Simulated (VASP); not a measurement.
# LaHg2 (P-3m1) in VASP: further runs

Runs on LaHg2. Level: PBEsol. Tasks: electric field gradients.

Program: VASP 6.6.1. These are calculated values, not measurements. Logs are shortened: lines on timing, memory, paths and dates and some standing lists are left out, and cuts for length are marked.

## Step 1: The cell of the first run

It takes space group P-3m1 (No. 164, trigonal). The conventional cell has a = 4.859 Å, b = 4.859 Å, c = 3.575 Å, α = 90.00°, β = 90.00°, γ = 120.00°. La (site symmetry -3m) has 12 Hg at 3.23 to 3.43 Å and 2 La at 3.58 Å within 4.3 Å. Within 3.7 Å of Hg (site symmetry 3m) lie 5 Hg at 2.83 to 3.58 Å and 6 La at 3.23 to 3.43 Å.

## Step 2: Electric field gradients, PBEsol (24.37 Å³/atom)

Contents of INCAR:

```
SYSTEM = LaHg2
ALGO     = Normal         ! electronic algorithm
EDIFF    = 1E-8           ! SCF threshold, eV
ENCUT    = 520            ! plane-wave cutoff, eV
GGA      = PS             ! functional
ISIF     = 2              ! what is computed and relaxed
ISMEAR   = -1             ! smearing method
LASPH    = .True.         ! aspherical terms in the spheres
LCHARG   = .False.        ! write CHGCAR
LEFG     = .True.       
LREAL    = .False.        ! projectors in reciprocal space
LWAVE    = .False.        ! write WAVECAR
NBANDS   = 24             ! bands
NELM     = 100            ! most SCF steps
PREC     = Accurate       ! precision mode
SIGMA    = 0.03           ! smearing width, eV
```

Contents of KPOINTS:

```
k-points
0
Gamma
  10 10 11
  0 0 0
```

Contents of POSCAR:

```
LaHg2
1.0
    4.8587487948      0.0000000000      0.0000000000
   -2.4293743974      4.2077998868      0.0000000000
    0.0000000000      0.0000000000      3.5754892968
La Hg
1 2
Direct
    0.0000000000      0.0000000000      0.0000000000
    0.3333333333      0.6666666667      0.4500000000
    0.6666666667      0.3333333333      0.5500000000
```

Potentials or basis: VASP PAW PBE potentials, release 64 (La, Hg).

Started as:

```console
> cat potpaw_PBE.64/La/POTCAR potpaw_PBE.64/Hg/POTCAR > POTCAR
> mpirun -np 1 vasp_std > vasp.out
```

OUTCAR:

```text
SYSTEM = LaHg2
   EDIFF = 1E-8
   ENCUT = 520
   GGA = PS
   ISIF = 2
   ISMEAR = -1
   LASPH = .True.
   LREAL = .False.
   NELM = 100
   PREC = Accurate

 ion  position               nearest neighbor table
   1  0.000  0.000  0.000-   2 3.23   3 3.23   2 3.23   3 3.23   3 3.23   2 3.23   3 3.43   2 3.43
                             2 3.43   3 3.43   3 3.43   2 3.43
   2  0.333  0.667  0.450-   3 2.83   3 2.83   3 2.83   1 3.23   1 3.23   1 3.23   1 3.43   1 3.43
                             1 3.43
   3  0.667  0.333  0.550-   2 2.83   2 2.83   2 2.83   1 3.23   1 3.23   1 3.23   1 3.43   1 3.43
                             1 3.43

  LATTYP: Found a hexagonal cell.
 ALAT       =     4.8587487948
 C/A-ratio  =     0.7358868400

  Lattice vectors:

 A1 = (   4.8587487948,   0.0000000000,   0.0000000000)
 A2 = (  -2.4293743974,   4.2077998868,   0.0000000000)
 A3 = (   0.0000000000,   0.0000000000,   3.5754892968)

Analysis of symmetry for initial positions (statically):
=====================================================================
 Subroutine PRICEL returns:
 Original cell was already a primitive cell.

 Routine SETGRP: Setting up the symmetry group for a
 hexagonal supercell.

 Subroutine GETGRP returns: Found 12 space group operations
 (whereof 12 operations were pure point group operations)
 out of a pool of 24 trial point group operations.

The static configuration has the point symmetry D_3d.

Analysis of symmetry for dynamics (positions and initial velocities):
=====================================================================
 Subroutine PRICEL returns:
 Original cell was already a primitive cell.

 Routine SETGRP: Setting up the symmetry group for a
 hexagonal supercell.

 Subroutine GETGRP returns: Found 12 space group operations
 (whereof 12 operations were pure point group operations)
 out of a pool of 24 trial point group operations.

The dynamic configuration has the point symmetry D_3d.

 Subroutine INISYM returns: Found 12 space group operations
 (whereof 12 operations are pure point group operations),
 and found     1 'primitive' translations

----------------------------------------------------------------------------------------

                                     Primitive cell

  volume of cell :      73.0996

  direct lattice vectors                    reciprocal lattice vectors
     4.858748795  0.000000000  0.000000000     0.205814304  0.118826944  0.000000000
    -2.429374397  4.207799887  0.000000000     0.000000000  0.237653887  0.000000000
     0.000000000  0.000000000  3.575489297     0.000000000  0.000000000  0.279682001

  length of vectors
     4.858748795  4.858748795  3.575489297     0.237653887  0.237653887  0.279682001

  position of ions in fractional coordinates (direct lattice)
     0.000000000  0.000000000  0.000000000
     0.333333333  0.666666667  0.450000000
     0.666666667  0.333333333  0.550000000

  ion indices of the primitive-cell ions
   primitive index   ion index
                 1           1
                 2           2
                 3           3

----------------------------------------------------------------------------------------

 KPOINTS: k-points

Automatic generation of k-mesh.
 Grid dimensions read from file:
 generate k-points for:   10   10   11

 Generating k-lattice:

  Cartesian coordinates                     Fractional coordinates (reciprocal lattice)
     0.020581430  0.011882694  0.000000000     0.100000000 -0.000000000  0.000000000
     0.000000000  0.023765389  0.000000000     0.000000000  0.100000000  0.000000000
     0.000000000  0.000000000  0.025425636     0.000000000  0.000000000  0.090909091

  Length of vectors
     0.023765389  0.023765389  0.025425636

  Shift w.r.t. Gamma in fractional coordinates (k-lattice)
     0.000000000  0.000000000  0.000000000

 Subroutine IBZKPT returns following result:
 ===========================================

 Found    124 irreducible k-points:

 Following reciprocal coordinates:
            Coordinates               Weight
  0.000000  0.000000  0.000000      1.000000
  0.100000 -0.000000  0.000000      6.000000
  0.200000 -0.000000  0.000000      6.000000
  0.300000  0.000000  0.000000      6.000000
  0.400000  0.000000  0.000000      6.000000
  0.500000  0.000000  0.000000      3.000000
[... 16 lines left out ...]
  0.000000  0.400000  0.090909      6.000000
  0.500000  0.000000  0.090909      6.000000
 [... further k-points ...]
   k-points           NKPTS =    124   k-points in BZ     NKDIM =    124   number of bands    NBANDS=     24
   number of dos      NEDOS =    301   number of ions     NIONS =      3
   total plane-waves  NPLWV =  36288
   dimension x,y,z NGX =    36 NGY =   36 NGZ =   28
   dimension x,y,z NGXF=    72 NGYF=   72 NGZF=   56
   ions per type =               1   2
   NGX,Y,Z   is equivalent  to a cutoff of  12.32, 12.32, 13.02 a.u.
   NGXF,Y,Z  is equivalent  to a cutoff of  24.64, 24.64, 26.04 a.u.
 SYSTEM =  LaHg2
   PREC   = accura    normal or accurate (medium, high low for compatibility)
   ISTART =      0    job   : 0-new  1-cont  2-samecut
   ICHARG =      2    charge: 1-file 2-atom 10-const
   ISPIN  =      1    spin polarized calculation?
   LNONCOLLINEAR =      F non collinear calculations
   LSORBIT =      F    spin-orbit coupling
   LASPH  =      T    aspherical Exc in radial PAW
   ENCUT  =  520.0 eV  38.22 Ry    6.18 a.u.   9.03  9.03  6.65*2*pi/ulx,y,z
   NELM   =    100;   NELMIN=  2; NELMDL= -5     # of ELM steps
   EDIFF  = 0.1E-07   stopping-criterion for ELM
   LREAL  =      F    real-space projection
   EDIFFG = 0.1E-06   stopping-criterion for IOM
   NSW    =      0    number of steps for IOM
   IBRION =     -1    ionic relax: 0-MD 1-quasi-New 2-CG
   NFREE  =      0    steps in history (QN), initial steepest desc. (CG)
   ISIF   =      2    stress and relaxation
   ISYM   =      2    0-nonsym 1-usesym 2-fastsym
   POTIM  = 0.5000    time-step for ionic-motion
   TEBEG  =    0.0;   TEEND  =   0.0 temperature during run
   PSTRESS=    0.0 pullay stress
   NELECT =      35.0000    total number of electrons
   NUPDOWN=      -1.0000    fix difference up-down
   EMIN   =  10.00;   EMAX   =-10.00  energy-range for DOS
   EFERMI =   0.00;   METHOD = LEGACY
   ISMEAR =    -1;   SIGMA  =   0.03  broadening in eV -4-tet -1-fermi 0-gaus
   EFERMI_NEDOS =   21; number of points for ismear=-14 and -15
   IALGO  =     38    algorithm
   IMIX   =      4    mixing-type and parameters
     AMIX     =   0.40;   BMIX     =  1.00
     AMIX_MAG =   1.60;   BMIX_MAG =  1.00
  volume/ion in A,a.u.               =      24.37       164.43
  Fermi-wavevector in a.u.,A,eV,Ry     =   1.280735  2.420238 22.317383  1.640281
  Thomas-Fermi vector in A             =   2.413145
   LORBIT       =      0    0 simple, 1 ext, 2 COOP (PROOUT), +10 PAW based schemes
   GGA     = PS    functional components
   LHFCALC =     F    Hartree Fock is set to
   AEXX    =    0.0000 exact exchange contribution
   IVDW    =     0    specifies the selected vdW correction
   LEPSILON=     F    determine dielectric tensor
   LRPA    =     F    only Hartree local field effects (RPA)
 non-spin polarized calculation
  energy-cutoff  :      520.00
  volume of cell :       73.10
 maximum number of plane-waves:      1989
   NGX = 19   NGY = 19   NGZ = 13

 number of electron      34.9999998 magnetization

 Free energy of the ion-electron system (eV)
  ---------------------------------------------------
  ext. energy  EPLUGINS =         0.00000000
  ---------------------------------------------------
  free energy    TOTEN  =        -8.12273109 eV

  energy without entropy =       -8.11562798  energy(sigma->0) =       -8.11917953

 E-fermi :   6.3185     XC(G=0): -11.1403

 val. band max:        6.3176014992   @ k =   0.1000   0.1000   0.4545
 cond. band min:       6.3231140627   @ k =   0.1000   0.1000   0.0909
 fundamental gap:      0.0055125635
 Fermi energy:         6.3184618493

 k-point     1 :       0.0000    0.0000    0.0000
  band No.  band energies     occupation
      1     -26.5277      2.00000
      2     -10.3047      2.00000
      3     -10.3047      2.00000
      4      -9.7601      2.00000
      5      -2.4634      2.00000
      6      -1.5965      2.00000
[... 637 lines left out ...]
     23       8.3613      0.00000
     24       8.4289      0.00000

 [... further k-points ...]

------------------------ aborting loop because EDIFF is reached ----------------------------------------

  FORCE on cell =-STRESS in cart. coord.  units (eV):
  Direction    XX          YY          ZZ          XY          YZ          ZX
  --------------------------------------------------------------------------------------
  -------------------------------------------------------------------------------------
  Total        2.5130860      2.5130860      0.7289911     -0.0000000      0.0000000     -0.0000000
  in kB       55.0811418     55.0811418     15.9778302     -0.0000000      0.0000000     -0.0000000
  external PRESSURE =      42.0467046 kB  Pullay stress =       0.0000000 kB

 VOLUME and BASIS-vectors are now :
 -----------------------------------------------------------------------------
  energy-cutoff  :      520.00
  volume of cell :       73.10
      direct lattice vectors                 reciprocal lattice vectors
     4.858748795  0.000000000  0.000000000     0.205814304  0.118826944  0.000000000
    -2.429374397  4.207799887  0.000000000     0.000000000  0.237653887  0.000000000
     0.000000000  0.000000000  3.575489297     0.000000000  0.000000000  0.279682001

 POSITION                                       TOTAL-FORCE (eV/Angst)
 -----------------------------------------------------------------------------------
      0.00000      0.00000      0.00000         0.000000      0.000000      0.000000
     -0.00000      2.80520      1.60897        -0.000000     -0.000000      0.308533
      2.42937      1.40260      1.96652         0.000000      0.000000     -0.308533
 -----------------------------------------------------------------------------------
    total drift:                               -0.000000      0.000000     -0.000000

  FREE ENERGIE OF THE ION-ELECTRON SYSTEM (eV)
  ---------------------------------------------------
  free  energy   TOTEN  =        -8.1227310858 eV

  energy  without entropy=       -8.1156279761  energy(sigma->0) =       -8.11917953

 Electric field gradients (V/A^2)
---------------------------------------------------------------------
 ion       V_xx      V_yy      V_zz      V_xy      V_xz      V_yz
---------------------------------------------------------------------
   1     -51.714   -51.714   103.429    -0.000     0.000    -0.000
   2    -149.873  -149.873   299.746    -0.000    -0.000     0.000
   3    -149.873  -149.873   299.746    -0.000    -0.000     0.000
---------------------------------------------------------------------

 Electric field gradients after diagonalization (V/A^2)
 (convention: |V_zz| > |V_xx| > |V_yy|)
----------------------------------------------------------------------
 ion       V_xx      V_yy      V_zz     asymmetry (V_yy - V_xx)/ V_zz
----------------------------------------------------------------------
   1     -51.714   -51.714   103.429       0.000
   2    -149.873  -149.873   299.746       0.000
   3    -149.873  -149.873   299.746       0.000
----------------------------------------------------------------------

           NMR quadrupolar parameters

 Cq : quadrupolar parameter    Cq=e*Q*V_zz/h
 eta: asymmetry parameters     (V_yy - V_xx)/ V_zz
 Q  : nuclear electric quadrupole moment in mb (millibarn)
----------------------------------------------------------------------
 ion       Cq(MHz)       eta       Q (mb)
----------------------------------------------------------------------
   1       0.250       0.000       1.000
   2       0.725       0.000       1.000
   3       0.725       0.000       1.000
----------------------------------------------------------------------
```

Run time: 1.7 min. Hardware: 1 thread of Intel Xeon 6975P-C (Granite Rapids), shared host; peak memory 0.36 GiB.

Results:

```
Free energy                             : -8.1227 eV
Pressure                                : 4.2 GPa
Largest force                           : 0.309 eV/Å
Band gap on the k mesh                  : zero (an odd number of electrons rules out a gap without spin polarisation)
Largest electric field gradient by atom : La +103.4; Hg +299.7 V/Å²
```

Forces on the atoms (eV/Å):
```
La   0.000  0.000  0.000
Hg   0.000  0.000  0.309
Hg   0.000  0.000 -0.309
```

Levels at points of the mesh, in eV from the Fermi level:
```csv
k point,band 14,band 15,band 16,band 17,band 18,band 19,band 20,band 21
"(0.00, 0.00, 0.00)",-6.83,-6.83,-1.11,-1.11,-0.34,-0.22,1.79,1.79
"(0.50, 0.00, 0.00)",-6.66,-5.43,-5.10,-0.43,0.02,1.77,1.86,2.01
```

Electric field gradients, principal values (V/Å²):
| atom | least | middle | greatest (by size) |
| --- | --- | --- | --- |
| 1 La | -51.714 | -51.714 | 103.429 |
| 2 Hg | -149.873 | -149.873 | 299.746 |
| 3 Hg | -149.873 | -149.873 | 299.746 |

Caveat: the cell stands under pressure; without QUAD_EFG the Cq values of the log hold for a quadrupole moment of 1 mb, not for the nuclei; the PAW data sets were made with another functional, which shifts forces and pressure a little; spin-orbit coupling is left out, which moves the levels of the heavy elements.

## Step 3: Electric field gradients, PBEsol (25.40 Å³/atom)

This run uses another cell than the first one, of 25.40 Å³/atom.

Contents of INCAR:

```
ALGO = Normal ; EDIFF = 1E-8
ENCUT = 520 ; GGA = PS
ISIF = 2 ; ISMEAR = -1
LASPH = True ; LCHARG = False
LEFG = True ; LREAL = False
LWAVE = False ; NBANDS = 24
NELM = 60 ; PREC = Accurate
SIGMA = 0.03
```

Contents of KPOINTS:

```
k-points
0
Gamma
  10 10 11
```

Contents of POSCAR:

```
LaHg2
1.0
    4.9267121256      0.0000000000      0.0000000000
   -2.4633560628      4.2666578579      0.0000000000
    0.0000000000      0.0000000000      3.6255026176
La Hg
1 2
Direct
    0.0000000000      0.0000000000      0.0000000000
    0.3333333333      0.6666666667      0.4500000000
    0.6666666667      0.3333333333      0.5500000000
```

Potentials or basis: VASP PAW PBE potentials, release 64 (La, Hg).

Started as:

```console
> cat potpaw_PBE.64/La/POTCAR potpaw_PBE.64/Hg/POTCAR > POTCAR
> mpirun -np 1 vasp_std > vasp.out
```

OUTCAR:

```text
EDIFF = 1E-8
   ENCUT = 520
   GGA = PS
   ISIF = 2
   ISMEAR = -1
   LASPH = True
   LREAL = False
   NELM = 60
   PREC = Accurate

 ion  position               nearest neighbor table
   1  0.000  0.000  0.000-   2 3.28   3 3.28   2 3.28   3 3.28   3 3.28   2 3.28   3 3.47   2 3.47
                             2 3.47   3 3.47   3 3.47   2 3.47
   2  0.333  0.667  0.450-   3 2.87   3 2.87   3 2.87   1 3.28   1 3.28   1 3.28   1 3.47   1 3.47
                             1 3.47
   3  0.667  0.333  0.550-   2 2.87   2 2.87   2 2.87   1 3.28   1 3.28   1 3.28   1 3.47   1 3.47
                             1 3.47

  LATTYP: Found a hexagonal cell.
 ALAT       =     4.9267121256
 C/A-ratio  =     0.7358868400

  Lattice vectors:

 A1 = (   4.9267121256,   0.0000000000,   0.0000000000)
 A2 = (  -2.4633560628,   4.2666578579,   0.0000000000)
 A3 = (   0.0000000000,   0.0000000000,   3.6255026176)

Analysis of symmetry for initial positions (statically):
=====================================================================
 Subroutine PRICEL returns:
[... 848 lines left out ...]

 POSITION                                       TOTAL-FORCE (eV/Angst)
 -----------------------------------------------------------------------------------
      0.00000      0.00000      0.00000         0.000000      0.000000      0.000000
     -0.00000      2.84444      1.63148        -0.000000      0.000000      0.288326
      2.46336      1.42222      1.99403         0.000000     -0.000000     -0.288326
 -----------------------------------------------------------------------------------
    total drift:                                0.000000     -0.000000      0.000000

  FREE ENERGIE OF THE ION-ELECTRON SYSTEM (eV)
  ---------------------------------------------------
  free  energy   TOTEN  =        -8.1716021378 eV

  energy  without entropy=       -8.1643279963  energy(sigma->0) =       -8.16796507

 Electric field gradients (V/A^2)
---------------------------------------------------------------------
 ion       V_xx      V_yy      V_zz      V_xy      V_xz      V_yz
---------------------------------------------------------------------
   1     -43.529   -43.529    87.059     0.000     0.000    -0.000
   2    -140.605  -140.605   281.210     0.000     0.000    -0.000
   3    -140.605  -140.605   281.210     0.000     0.000    -0.000
---------------------------------------------------------------------

 Electric field gradients after diagonalization (V/A^2)
 (convention: |V_zz| > |V_xx| > |V_yy|)
----------------------------------------------------------------------
 ion       V_xx      V_yy      V_zz     asymmetry (V_yy - V_xx)/ V_zz
----------------------------------------------------------------------
   1     -43.530   -43.529    87.059       0.000
   2    -140.605  -140.605   281.210       0.000
   3    -140.605  -140.605   281.210       0.000
----------------------------------------------------------------------

           NMR quadrupolar parameters

 Cq : quadrupolar parameter    Cq=e*Q*V_zz/h
 eta: asymmetry parameters     (V_yy - V_xx)/ V_zz
 Q  : nuclear electric quadrupole moment in mb (millibarn)
----------------------------------------------------------------------
 ion       Cq(MHz)       eta       Q (mb)
----------------------------------------------------------------------
   1       0.211       0.000       1.000
   2       0.680       0.000       1.000
   3       0.680       0.000       1.000
----------------------------------------------------------------------
```

Run time: 2.1 min. Hardware: 1 thread of Intel Xeon 6975P-C (Granite Rapids), shared host; peak memory 0.38 GiB.

What came out:

- Free energy: -8.1716 eV
- Pressure: 0.8 GPa
- Largest force: 0.288 eV/Å
- Band gap on the k mesh: zero (an odd number of electrons rules out a gap without spin polarisation)
- Largest electric field gradient by atom: La +87.1; Hg +281.2 V/Å²

Forces in eV/Å, atoms in the order of the input:
```
La   0.000  0.000  0.000
Hg   0.000  0.000  0.288
Hg   0.000  0.000 -0.288
```

Electric field gradients, principal values (V/Å²):
```tsv
atom	least	middle	greatest (by size)
1 La	-43.529	-43.530	87.059
2 Hg	-140.605	-140.605	281.210
3 Hg	-140.605	-140.605	281.210
```

Caveat: without QUAD_EFG the Cq values of the log hold for a quadrupole moment of 1 mb, not for the nuclei; the PAW data sets were made with another functional, which shifts forces and pressure a little; spin-orbit coupling is left out, which moves the levels of the heavy elements.

[end of part 1 of 2]
